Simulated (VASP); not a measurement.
# Ga2SeS in VASP: a series of runs

The runs below take Ga2SeS through single point, with PBE+D3(BJ).

Program: VASP 6.6.1. These are calculated values, not measurements. Logs are shortened: lines on timing, memory, paths and dates and some standing lists are left out, and cuts for length are marked.

**1. Starting point**

The cell holds a slab with vacuum, 4 atoms: a = 3.620 Å, b = 3.620 Å, c = 35.416 Å, α = 90.00°, β = 90.00°, γ = 120.00°.

**2. Single point, PBE+D3(BJ)**

Input file INCAR:

```
SYSTEM = Ga2SeS
ALGO = Fast
DIPOL = 0.5 0.5 0.499
EDIFF = 1E-6
ENCUT = 520
GGA = PE
IDIPOL = 3
ISIF = 2
ISMEAR = 0
IVDW = 12
LASPH = .True.
LCHARG = .True.
LDIPOL = .True.
LELF = .True.
LREAL = .False.
LVACPOTAV = .True.
LVHAR = .True.
LWAVE = .False.
NBANDS = 27
NELM = 100
PREC = Accurate
SIGMA = 0.02
```

Input file KPOINTS:

```
k-points
0
Gamma
  9 9 1
  0 0 0
```

Input file POSCAR:

```
Ga2SeS
1.0
    3.6200000000      0.0000000000      0.0000000000
   -1.8100000000      3.1350119617      0.0000000000
    0.0000000000      0.0000000000     35.4162695725
S Ga Se
1 2 1
Direct
    0.6666666667      0.3333333333      0.4376861151
    0.3333333333      0.6666666667      0.4654079889
    0.3333333333      0.6666666667      0.5300150041
    0.6666666667      0.3333333333      0.5622616295
```

Potentials or basis: VASP PAW PBE potentials, release 64 (S, Ga_d, Se).

Command:

```
$ cat potpaw_PBE.64/S/POTCAR potpaw_PBE.64/Ga_d/POTCAR potpaw_PBE.64/Se/POTCAR > POTCAR
$ mpirun -np 1 vasp_std > vasp.out
```

OUTCAR:

```text
SYSTEM = Ga2SeS
   EDIFF = 1E-6
   ENCUT = 520
   GGA = PE
   ISIF = 2
   ISMEAR = 0
   IVDW = 12
   LASPH = .True.
   LREAL = .False.
   NELM = 100
   PREC = Accurate
 IVDW          = 12

 ion  position               nearest neighbor table
   1  0.667  0.333  0.438-   2 2.31   2 2.31   2 2.31
   2  0.333  0.667  0.465-   3 2.29   1 2.31   1 2.31   1 2.31
   3  0.333  0.667  0.530-   2 2.29   4 2.38   4 2.38   4 2.38
   4  0.667  0.333  0.562-   3 2.38   3 2.38   3 2.38

  LATTYP: Found a hexagonal cell.
 ALAT       =     3.6200000000
 C/A-ratio  =     9.7834998819

  Lattice vectors:

 A1 = (   3.6200000000,   0.0000000000,   0.0000000000)
 A2 = (  -1.8100000000,   3.1350119617,   0.0000000000)
 A3 = (   0.0000000000,   0.0000000000,  35.4162695725)

Analysis of symmetry for initial positions (statically):
=====================================================================
 Subroutine PRICEL returns:
 Original cell was already a primitive cell.

 Routine SETGRP: Setting up the symmetry group for a
 hexagonal supercell.

 Subroutine GETGRP returns: Found  6 space group operations
 (whereof  6 operations were pure point group operations)
 out of a pool of 24 trial point group operations.

The static configuration has the point symmetry C_3v.

Analysis of symmetry for dynamics (positions and initial velocities):
=====================================================================
 Subroutine PRICEL returns:
 Original cell was already a primitive cell.

 Routine SETGRP: Setting up the symmetry group for a
 hexagonal supercell.

 Subroutine GETGRP returns: Found  6 space group operations
 (whereof  6 operations were pure point group operations)
 out of a pool of 24 trial point group operations.

The dynamic configuration has the point symmetry C_3v.

 Subroutine INISYM returns: Found  6 space group operations
 (whereof  6 operations are pure point group operations),
 and found     1 'primitive' translations

----------------------------------------------------------------------------------------

                                     Primitive cell

  volume of cell :     401.9302

  direct lattice vectors                    reciprocal lattice vectors
     3.620000000  0.000000000  0.000000000     0.276243094  0.159489025  0.000000000
    -1.810000000  3.135011962  0.000000000     0.000000000  0.318978049  0.000000000
     0.000000000  0.000000000 35.416269572     0.000000000  0.000000000  0.028235611

  length of vectors
     3.620000000  3.620000000 35.416269572     0.318978049  0.318978049  0.028235611

  position of ions in fractional coordinates (direct lattice)
     0.666666667  0.333333333  0.437686115
     0.333333333  0.666666667  0.465407989
     0.333333333  0.666666667  0.530015004
     0.666666667  0.333333333  0.562261630

  ion indices of the primitive-cell ions
   primitive index   ion index
                 1           1
                 2           2
                 3           3
                 4           4

----------------------------------------------------------------------------------------

 KPOINTS: k-points

Automatic generation of k-mesh.
 Grid dimensions read from file:
 generate k-points for:    9    9    1

 Generating k-lattice:

  Cartesian coordinates                     Fractional coordinates (reciprocal lattice)
     0.030693677  0.017721003  0.000000000     0.111111111  0.000000000  0.000000000
     0.000000000  0.035442005  0.000000000     0.000000000  0.111111111  0.000000000
     0.000000000  0.000000000  0.028235611     0.000000000  0.000000000  1.000000000

  Length of vectors
     0.035442005  0.035442005  0.028235611

  Shift w.r.t. Gamma in fractional coordinates (k-lattice)
     0.000000000  0.000000000  0.000000000

 Subroutine IBZKPT returns following result:
 ===========================================

 Found     12 irreducible k-points:

 Following reciprocal coordinates:
            Coordinates               Weight
  0.000000  0.000000  0.000000      1.000000
  0.111111 -0.000000  0.000000      6.000000
  0.222222  0.000000  0.000000      6.000000
  0.333333  0.000000  0.000000      6.000000
  0.444444  0.000000  0.000000      6.000000
  0.111111  0.111111  0.000000      6.000000
  0.222222  0.111111  0.000000     12.000000
  0.333333  0.111111  0.000000     12.000000
  0.444444  0.111111  0.000000      6.000000
  0.222222  0.222222  0.000000      6.000000
  0.333333  0.222222  0.000000     12.000000
  0.333333  0.333333  0.000000      2.000000
   k-points           NKPTS =     12   k-points in BZ     NKDIM =     12   number of bands    NBANDS=     27
   number of dos      NEDOS =    301   number of ions     NIONS =      4
   total plane-waves  NPLWV = 211680
   dimension x,y,z NGX =    28 NGY =   28 NGZ =  270
   dimension x,y,z NGXF=    56 NGYF=   56 NGZF=  540
   ions per type =               1   2   1
   NGX,Y,Z   is equivalent  to a cutoff of  12.86, 12.86, 12.67 a.u.
   NGXF,Y,Z  is equivalent  to a cutoff of  25.72, 25.72, 25.35 a.u.
 SYSTEM =  Ga2SeS
   PREC   = accura    normal or accurate (medium, high low for compatibility)
   ISTART =      0    job   : 0-new  1-cont  2-samecut
   ICHARG =      2    charge: 1-file 2-atom 10-const
   ISPIN  =      1    spin polarized calculation?
   LNONCOLLINEAR =      F non collinear calculations
   LSORBIT =      F    spin-orbit coupling
   LASPH  =      T    aspherical Exc in radial PAW
   ENCUT  =  520.0 eV  38.22 Ry    6.18 a.u.   6.73  6.73 65.85*2*pi/ulx,y,z
   NELM   =    100;   NELMIN=  2; NELMDL= -5     # of ELM steps
   EDIFF  = 0.1E-05   stopping-criterion for ELM
   LREAL  =      F    real-space projection
   EDIFFG = 0.1E-04   stopping-criterion for IOM
   NSW    =      0    number of steps for IOM
   IBRION =     -1    ionic relax: 0-MD 1-quasi-New 2-CG
   NFREE  =      0    steps in history (QN), initial steepest desc. (CG)
   ISIF   =      2    stress and relaxation
   ISYM   =      2    0-nonsym 1-usesym 2-fastsym
   POTIM  = 0.5000    time-step for ionic-motion
   TEBEG  =    0.0;   TEEND  =   0.0 temperature during run
   PSTRESS=    0.0 pullay stress
   NELECT =      38.0000    total number of electrons
   NUPDOWN=      -1.0000    fix difference up-down
   EMIN   =  10.00;   EMAX   =-10.00  energy-range for DOS
   EFERMI =   0.00;   METHOD = LEGACY
   ISMEAR =     0;   SIGMA  =   0.02  broadening in eV -4-tet -1-fermi 0-gaus
   EFERMI_NEDOS =   21; number of points for ismear=-14 and -15
   IALGO  =     68    algorithm
   IMIX   =      4    mixing-type and parameters
     AMIX     =   0.40;   BMIX     =  1.00
     AMIX_MAG =   1.60;   BMIX_MAG =  1.00
  volume/ion in A,a.u.               =     100.48       678.09
  Fermi-wavevector in a.u.,A,eV,Ry     =   0.745794  1.409347  7.567688  0.556209
  Thomas-Fermi vector in A             =   1.841465
   LORBIT       =      0    0 simple, 1 ext, 2 COOP (PROOUT), +10 PAW based schemes
   GGA     = PE    functional components
   LHFCALC =     F    Hartree Fock is set to
   AEXX    =    0.0000 exact exchange contribution
   IVDW    =    12    specifies the selected vdW correction
   LEPSILON=     F    determine dielectric tensor
   LRPA    =     F    only Hartree local field effects (RPA)
 non-spin polarized calculation
 RMM-DIIS sequential band-by-band and
 Gauss-broadening in eV      SIGMA  =   0.02
  energy-cutoff  :      520.00
  volume of cell :      401.93
 maximum number of plane-waves:     10849
 NGX is ok and might be reduce to    28
   NGX = 13   NGY = 13   NGZ =131

 dipolmoment           0.000000      0.000000      0.000006 electrons x Angstroem

 number of electron      37.9999999 magnetization

 dipolmoment           0.000000      0.000000     -0.012845 electrons x Angstroem

 Free energy of the ion-electron system (eV)
  ---------------------------------------------------
  ext. energy  EPLUGINS =         0.00000000
  ---------------------------------------------------
  free energy    TOTEN  =       -15.56087582 eV

  energy without entropy =      -15.56087582  energy(sigma->0) =      -15.56087582

 E-fermi :  -3.6623     XC(G=0):  -2.3657

 val. band max:       -3.8186113286   @ k =   0.1111  -0.0000   0.0000
 cond. band min:      -1.5513041328   @ k =   0.4444   0.0000   0.0000
 fundamental gap:      2.2673071958
 Fermi energy:        -3.6623354325

 k-point     1 :       0.0000    0.0000    0.0000
  band No.  band energies     occupation
      1     -18.4963      2.00000
      2     -18.2892      2.00000
      3     -18.2892      2.00000
      4     -18.2039      2.00000
      5     -18.2039      2.00000
      6     -18.0882      2.00000
[... 19 lines left out ...]
     26       2.0751      0.00000
     27       2.5613      0.00000

 k-point     2 :       0.1111   -0.0000    0.0000
  band No.  band energies     occupation
      1     -18.4995      2.00000
      2     -18.3387      2.00000
      3     -18.2858      2.00000
      4     -18.2339      2.00000
      5     -18.2000      2.00000
      6     -18.1653      2.00000
[... 19 lines left out ...]
     26       2.2078      0.00000
     27       2.3043      0.00000

 k-point     3 :       0.2222    0.0000    0.0000
  band No.  band energies     occupation
      1     -18.5209      2.00000
      2     -18.3963      2.00000
      3     -18.3146      2.00000
      4     -18.2798      2.00000
      5     -18.1919      2.00000
      6     -18.1872      2.00000
[... 19 lines left out ...]
     26       2.4695      0.00000
     27       2.7885      0.00000

 k-point     4 :       0.3333    0.0000    0.0000
  band No.  band energies     occupation
      1     -18.5612      2.00000
      2     -18.4126      2.00000
      3     -18.3759      2.00000
      4     -18.2768      2.00000
      5     -18.2057      2.00000
      6     -18.1684      2.00000
[... 19 lines left out ...]
     26       3.1914      0.00000
     27       3.7121      0.00000

 k-point     5 :       0.4444    0.0000    0.0000
  band No.  band energies     occupation
      1     -18.5889      2.00000
      2     -18.4139      2.00000
      3     -18.4066      2.00000
      4     -18.2764      2.00000
      5     -18.2137      2.00000
      6     -18.1544      2.00000
[... 19 lines left out ...]
     26       4.3449      0.00000
     27       4.8716      0.00000

 k-point     6 :       0.1111    0.1111    0.0000
  band No.  band energies     occupation
      1     -18.5118      2.00000
      2     -18.3850      2.00000
      3     -18.2935      2.00000
      4     -18.2813      2.00000
      5     -18.1937      2.00000
      6     -18.1851      2.00000
[... 19 lines left out ...]
     26       2.4125      0.00000
     27       2.6133      0.00000

 k-point     7 :       0.2222    0.1111    0.0000
  band No.  band energies     occupation
      1     -18.5446      2.00000
      2     -18.4102      2.00000
      3     -18.3563      2.00000
      4     -18.2802      2.00000
      5     -18.1979      2.00000
      6     -18.1787      2.00000
[... 19 lines left out ...]
     26       2.9920      0.00000
     27       3.4259      0.00000

 k-point     8 :       0.3333    0.1111    0.0000
  band No.  band energies     occupation
      1     -18.5778      2.00000
      2     -18.4142      2.00000
      3     -18.3969      2.00000
      4     -18.2812      2.00000
      5     -18.2064      2.00000
      6     -18.1634      2.00000
[... 19 lines left out ...]
     26       3.8361      0.00000
     27       4.4462      0.00000

 k-point     9 :       0.4444    0.1111    0.0000
  band No.  band energies     occupation
      1     -18.5907      2.00000
      2     -18.4141      2.00000
      3     -18.4105      2.00000
      4     -18.2820      2.00000
      5     -18.2097      2.00000
      6     -18.1568      2.00000
[... 19 lines left out ...]
     26       4.0767      0.00000
     27       5.1507      0.00000

 k-point    10 :       0.2222    0.2222    0.0000
  band No.  band energies     occupation
      1     -18.5704      2.00000
      2     -18.4145      2.00000
      3     -18.3910      2.00000
      4     -18.2859      2.00000
      5     -18.1987      2.00000
      6     -18.1720      2.00000
[... 19 lines left out ...]
     26       3.6730      0.00000
     27       4.0134      0.00000

 k-point    11 :       0.3333    0.2222    0.0000
  band No.  band energies     occupation
      1     -18.5861      2.00000
      2     -18.4144      2.00000
      3     -18.4095      2.00000
      4     -18.2910      2.00000
      5     -18.1984      2.00000
      6     -18.1674      2.00000
[... 19 lines left out ...]
     26       4.3790      0.00000
     27       4.5944      0.00000

 k-point    12 :       0.3333    0.3333    0.0000
  band No.  band energies     occupation
      1     -18.5881      2.00000
      2     -18.4144      2.00000
      3     -18.4132      2.00000
      4     -18.2959      2.00000
      5     -18.1909      2.00000
      6     -18.1732      2.00000
[... 19 lines left out ...]
     26       4.5931      0.00000
     27       4.8482      0.00000

------------------------ aborting loop because EDIFF is reached ----------------------------------------

 vacuum level on the upper side and lower side of the slab       (xc-potential included)        -0.187        -0.050

 Edisp (eV)   -0.92854

 E8    (eV) :    -0.4208

  FORCE on cell =-STRESS in cart. coord.  units (eV):
  Direction    XX          YY          ZZ          XY          YZ          ZX
  --------------------------------------------------------------------------------------
  -------------------------------------------------------------------------------------
  Total       3.05750     3.05750     5.65664     0.00000     0.00000     0.00000
  in kB      12.18782    12.18782    22.54854     0.00000     0.00000     0.00000
  external pressure =       15.64 kB  Pullay stress =        0.00 kB

 VOLUME and BASIS-vectors are now :
 -----------------------------------------------------------------------------
  energy-cutoff  :      520.00
  volume of cell :      401.93
      direct lattice vectors                 reciprocal lattice vectors
     3.620000000  0.000000000  0.000000000     0.276243094  0.159489025  0.000000000
    -1.810000000  3.135011962  0.000000000     0.000000000  0.318978049  0.000000000
     0.000000000  0.000000000 35.416269572     0.000000000  0.000000000  0.028235611

 POSITION                                       TOTAL-FORCE (eV/Angst)
 -----------------------------------------------------------------------------------
      1.81000      1.04500     15.50121         0.000000     -0.000000     -0.901877
     -0.00000      2.09001     16.48301        -0.000000      0.000000     -0.633325
     -0.00000      2.09001     18.77115         0.000000     -0.000000      0.422426
      1.81000      1.04500     19.91321         0.000000     -0.000000      1.112776
 -----------------------------------------------------------------------------------
    total drift:                                0.000005     -0.000003      0.003905

  FREE ENERGIE OF THE ION-ELECTRON SYSTEM (eV)
  ---------------------------------------------------
  free  energy   TOTEN  =       -16.4894202218 eV

  energy  without entropy=      -16.4894202218  energy(sigma->0) =      -16.48942022

 vacuum level on the upper side and lower side of the slab         1.923         2.128
```

It took 2.9 min on 1 thread of Intel Xeon Platinum 8488C (Sapphire Rapids), shared host; peak memory 0.58 GiB.

What came out:

| Item | Value |
| --- | --- |
| Free energy | -16.4894 eV |
| Largest force | 1.113 eV/Å |
| Band gap on the k mesh | 2.27 eV, indirect (least direct gap 2.55 eV) |
| Dispersion energy per atom | -0.232 eV |
| Ionisation potential of the upper face | 5.74 eV |

Forces on the atoms (eV/Å):
```
S    0.000  0.000 -0.902
Ga   0.000  0.000 -0.633
Ga   0.000  0.000  0.422
Se   0.000  0.000  1.113
```

Levels at points of the mesh, in eV from the valence-band top:
| k point | band 15 | band 16 | band 17 | band 18 | band 19 | band 20 | band 21 | band 22 | band 23 | band 24 |
| --- | --- | --- | --- | --- | --- | --- | --- | --- | --- | --- |
| (0.00, 0.00, 0.00) | -1.37 | -1.37 | -0.38 | -0.38 | -0.12 | 2.44 | 3.44 | 4.82 | 4.82 | 5.33 |

(Part 1 of 2 ends here.)
